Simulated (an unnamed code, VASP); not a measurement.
## CaC2 in two plane-wave programs

Aim: how closely do two programs agree when they are given the same cell, functional and k mesh? The cell comes out of the VASP series on this material, whose earlier steps may have relaxed, scaled or displaced it; both programs get it as it stands.

Main program and level: unnamed code; plane waves, with VASP 6.6.1 beside it; band structure at HSE06.

### 1. Starting point

Symmetry: I4/mmm, No. 139, tetragonal system. Conventional cell: a = 3.869 Å, b = 3.869 Å, c = 6.404 Å, α = 90.00°, β = 90.00°, γ = 90.00°. Ca has 10 C at 2.57 to 2.81 Å nearest. C has 1 C at 1.26 Å and 5 Ca at 2.57 to 2.81 Å nearest. Farther neighbours are not listed.

### 2. VASP: band structure, HSE06

Levels along a path test the potential and the projectors away from the mesh points.

Lines of VASP's logs that name or quote its potential files are left out.

INCAR reads:

```
SYSTEM = CaC2
PREC = Accurate
ENCUT = 520
EDIFF = 1E-06
NELM = 100
ISMEAR = 0
SIGMA = 0.02
LREAL = .FALSE.
ALGO = Normal
LHFCALC = .TRUE.
AEXX = 0.25
GGA = PE
HFSCREEN = 0.2
LASPH = .TRUE.
NBANDS = 15
PRECFOCK = Fast
LORBIT = 11
LWAVE = .FALSE.
LCHARG = .FALSE.
KPAR = 4
ISIF = 2
```

POSCAR reads:

```
CaC2
1.0
   -1.9342990000      1.9342990000      3.2021110000
    1.9342990000     -1.9342990000      3.2021110000
    1.9342990000      1.9342990000     -3.2021110000
Ca C
1 2
Direct
    0.0000000000      0.0000000000      0.0000000000
    0.5986632771      0.5986632771      0.0000000000
    0.4013367229      0.4013367229      0.0000000000
```

KPOINTS reads:

```
Automatic mesh
0
Gamma
6 6 6
0 0 0
```

KPOINTS_OPT reads:

```
Line mode
8
Line-mode
Reciprocal
  0.00000000   0.00000000   0.00000000 GAMMA
  0.00000000   0.00000000   0.50000000 X

  0.00000000   0.00000000   0.50000000 X
 -0.18245025   0.18245025   0.50000000 Y

 -0.18245025   0.18245025   0.50000000 Y
 -0.34122512   0.34122512   0.34122512 S

 -0.34122512   0.34122512   0.34122512 S
  0.00000000   0.00000000   0.00000000 GAMMA

  0.00000000   0.00000000   0.00000000 GAMMA
  0.50000000   0.50000000  -0.50000000 Z

  0.50000000   0.50000000  -0.50000000 Z
  0.34122512   0.65877488  -0.34122512 S1

  0.34122512   0.65877488  -0.34122512 S1
  0.00000000   0.50000000   0.00000000 N

  0.00000000   0.50000000   0.00000000 N
  0.25000000   0.25000000   0.25000000 P

  0.25000000   0.25000000   0.25000000 P
  0.50000000   0.50000000  -0.18245025 Y1

  0.50000000   0.50000000  -0.18245025 Y1
  0.50000000   0.50000000  -0.50000000 Z

  0.00000000   0.00000000   0.50000000 X
  0.25000000   0.25000000   0.25000000 P
```

PAW data sets: Ca_sv and C (PBE family, release 64).

Launch:

```
$ mpirun -np 4 vasp_std
```

Numbers of over 12 decimals in the logs are rounded to 6 here.

Log:

```text
[banner, memory and clock lines left out]
running    4 mpi-ranks, on    1 nodes
 distrk:  each k-point on    1 cores,    4 groups
 distr:  one band on    1 cores,    1 groups

 POSCAR found type information on POSCAR CaC
 POSCAR found :  2 types and       3 ions
 LDA part: xc-table for (Slater+PW92), standard interpolation
 found WAVECAR, reading the header
 POSCAR, INCAR and KPOINTS ok, starting setup
 FFT: planning ... GRIDC
 FFT: planning ... GRID_SOFT
 FFT: planning ... GRID
 reading WAVECAR
 the WAVECAR file was read successfully
 initial charge from wavefunction
 entering main loop
       N       E                     dE             d eps       ncg     rms          rms(c)
DAV:   1    -0.230598116337E+02   -0.23060E+02   -0.48204E-01  1019   0.471E+00    0.600E-01
DAV:   2    -0.230641867334E+02   -0.43751E-02   -0.18033E-02  1274   0.101E+00    0.395E-01
DAV:   3    -0.230633713320E+02    0.81540E-03   -0.11564E-03  1318   0.317E-01    0.229E-01
DAV:   4    -0.230630540008E+02    0.31733E-03   -0.25712E-04  1475   0.155E-01    0.129E-01
DAV:   5    -0.230629538751E+02    0.10013E-03   -0.66203E-05  1437   0.724E-02    0.718E-02
DAV:   6    -0.230629218536E+02    0.32022E-04   -0.19747E-05  1368   0.357E-02    0.404E-02
DAV:   7    -0.230629115971E+02    0.10256E-04   -0.58521E-06  1307   0.183E-02    0.225E-02
DAV:   8    -0.230629085530E+02    0.30441E-05   -0.16269E-06  1065   0.101E-02    0.130E-02
DAV:   9    -0.230629077605E+02    0.79246E-06   -0.77693E-07   891   0.723E-03
   1 F= -.23062908E+02 E0= -.23062908E+02  d E =-.246774E-55
 Start KPOINTS_OPT (optional k-point list driver)
k-point batch [1-30\88]
       N       E                     dE             ncg
DAV:   1    -0.274376266672E+04   -0.18350E+05      900
DAV:   2    -0.704476914627E+04   -0.43010E+04     1082
DAV:   3    -0.733505102770E+04   -0.29028E+03     1213
DAV:   4    -0.734619181881E+04   -0.11141E+02     1544
DAV:   5    -0.734645401147E+04   -0.26219E+00     1294
DAV:   6    -0.734646014842E+04   -0.61370E-02     1306
DAV:   7    -0.734646036762E+04   -0.21920E-03     1305
DAV:   8    -0.734646037103E+04   -0.34136E-05      916
DAV:   9    -0.734646037134E+04   -0.30505E-06      891
[...]
k-point batch [61-88\88]
       N       E                     dE             ncg
DAV:   1    -0.159781278194E+04   -0.20785E+05      848
DAV:   2    -0.538322073988E+04   -0.37854E+04      973
DAV:   3    -0.563521281218E+04   -0.25199E+03     1121
DAV:   4    -0.564627104129E+04   -0.11058E+02     1475
DAV:   5    -0.564652350544E+04   -0.25246E+00     1203
DAV:   6    -0.564652955286E+04   -0.60474E-02     1255
DAV:   7    -0.564652977635E+04   -0.22349E-03     1253
DAV:   8    -0.564652977998E+04   -0.36297E-05      888
DAV:   9    -0.564652978020E+04   -0.22138E-06      868
```

Parts of OUTCAR (step 2):

```text
ion  position               nearest neighbor table
   1  0.000  0.000  0.000-   2 2.57   3 2.57
   2  0.599  0.599  0.000-   3 1.26   1 2.57
   3  0.401  0.401  0.000-   2 1.26   1 2.57

  LATTYP: Found a body centered tetragonal cell.
 ALAT       =     3.8685980000
 C/A-ratio  =     1.6554374479

 Subroutine GETGRP returns: Found 16 space group operations
 (whereof 16 operations were pure point group operations)

The static configuration has the point symmetry D_4h.

 Found     30 irreducible k-points:

   k-points           NKPTS =     30   k-points in BZ     NKDIM =    216   number of bands    NBANDS=     15

   dimension x,y,z NGX =    32 NGY =   32 NGZ =   32
   dimension x,y,z NGXF=    64 NGYF=   64 NGZF=   64

   ENCUT  =  520.0 eV  38.22 Ry    6.18 a.u.   7.83  7.83  7.83*2*pi/ulx,y,z

   NELECT =      18.0000    total number of electrons

 k-points in reciprocal lattice and weights: Automatic mesh
   0.00000000  0.00000000  0.00000000       0.005
   0.16666667  0.00000000  0.00000000       0.037
   0.33333333  0.00000000 -0.00000000       0.037
   0.50000000  0.00000000  0.00000000       0.019
   0.16666667  0.16666667  0.00000000       0.037
   0.33333333  0.16666667  0.00000000       0.074
   0.50000000  0.16666667  0.00000000       0.074
  -0.33333333  0.16666667  0.00000000       0.074
  -0.16666667  0.16666667  0.00000000       0.019
[...]
-0.33333333 -0.33333333  0.33333333       0.009
   0.50000000  0.50000000  0.50000000       0.005

  exchange ACFDT corr.  =         0.00000000  see jH, gK, PRB 81, 115126

 average (electrostatic) potential at core
       1 -41.3744       2 -47.1477       3 -47.1477

 E-fermi :   0.7756

 k-point     1 :       0.0000    0.0000    0.0000
  band No.  band energies     occupation
    ...
      5     -13.5027      2.00000
      6      -2.3505      2.00000
      7      -1.9107      2.00000
      8      -0.0798      2.00000
      9      -0.0798      2.00000
     10       5.2994      0.00000
     11       5.2994      0.00000
     12       6.6483      0.00000
     13       7.4022      0.00000
     14       8.3899      0.00000
    ...

 k-point     2 :       0.1667    0.0000    0.0000
  band No.  band energies     occupation
    ...
      5     -13.3800      2.00000
      6      -3.0234      2.00000
      7      -1.4155      2.00000
      8      -0.3785      2.00000
      9      -0.3408      2.00000
     10       5.4930      0.00000
     11       5.7370      0.00000
     12       7.0330      0.00000
     13       8.0536      0.00000
     14       8.9209      0.00000
    ...

 k-point     3 :       0.3333    0.0000   -0.0000
  band No.  band energies     occupation
    ...
      5     -13.1295      2.00000
      6      -3.7319      2.00000
      7      -1.4812      2.00000
      8      -0.7920      2.00000
      9      -0.4524      2.00000
     10       6.1773      0.00000
     11       6.8810      0.00000
     12       8.0738      0.00000
     13       9.1896      0.00000
     14      10.0369      0.00000
    ...

  Total        0.1740502      0.1740502     -1.2664610      0.0000000      0.0000000      0.0000000
  in kB        5.8189074      5.8189074    -42.3407755      0.0000000      0.0000000      0.0000000
  external PRESSURE =     -10.2343202 kB  Pullay stress =       0.0000000 kB

  energy-cutoff  :      520.00
  volume of cell :       47.92
      direct lattice vectors                 reciprocal lattice vectors
    -1.934299000  1.934299000  3.202111000     0.000000000  0.258491578  0.156146992
     1.934299000 -1.934299000  3.202111000     0.258491578  0.000000000  0.156146992
     1.934299000  1.934299000 -3.202111000     0.258491578  0.258491578  0.000000000

 POSITION                                       TOTAL-FORCE (eV/Angst)
 -----------------------------------------------------------------------------------
      0.00000      0.00000      0.00000        -0.000000     -0.000000     -0.000000
      0.00000      0.00000      3.83397        -0.000000     -0.000000     -1.047193
      0.00000      0.00000      2.57025         0.000000      0.000000      1.047193
 -----------------------------------------------------------------------------------
    total drift:                               -0.000000     -0.000000     -0.000000

  FREE ENERGIE OF THE ION-ELECTRON SYSTEM (eV)
  ---------------------------------------------------
  free  energy   TOTEN  =       -23.0629077605 eV

  energy  without entropy=      -23.0629077605  energy(sigma->0) =      -23.06290776

 total charge
# of ion       s       p       d       tot
------------------------------------------
    1        2.026   5.868   0.179   8.073
    2        0.942   1.580   0.000   2.522
    3        0.942   1.580   0.000   2.522
--------------------------------------------------
tot          3.910   9.029   0.179  13.117

[... 3 further parts left out ...]
```

The run ends at a pressure of -1.02 GPa, with forces up to 1.0 eV/Å.

[end of part 1 of 2]

[Lines on the potential files, build, host, timing and source positions are cut from VASP's logs without a mark.]

[Logs are printed without paths, hosts, clocks, repeated set-up lines and the standing remarks that a program may print on its own settings, such as how far it seeks lower states.]

[Hosts, paths, dates, database ids (printed as entryN), source tags and the programs' standing remarks are cut or masked in the printed files.]
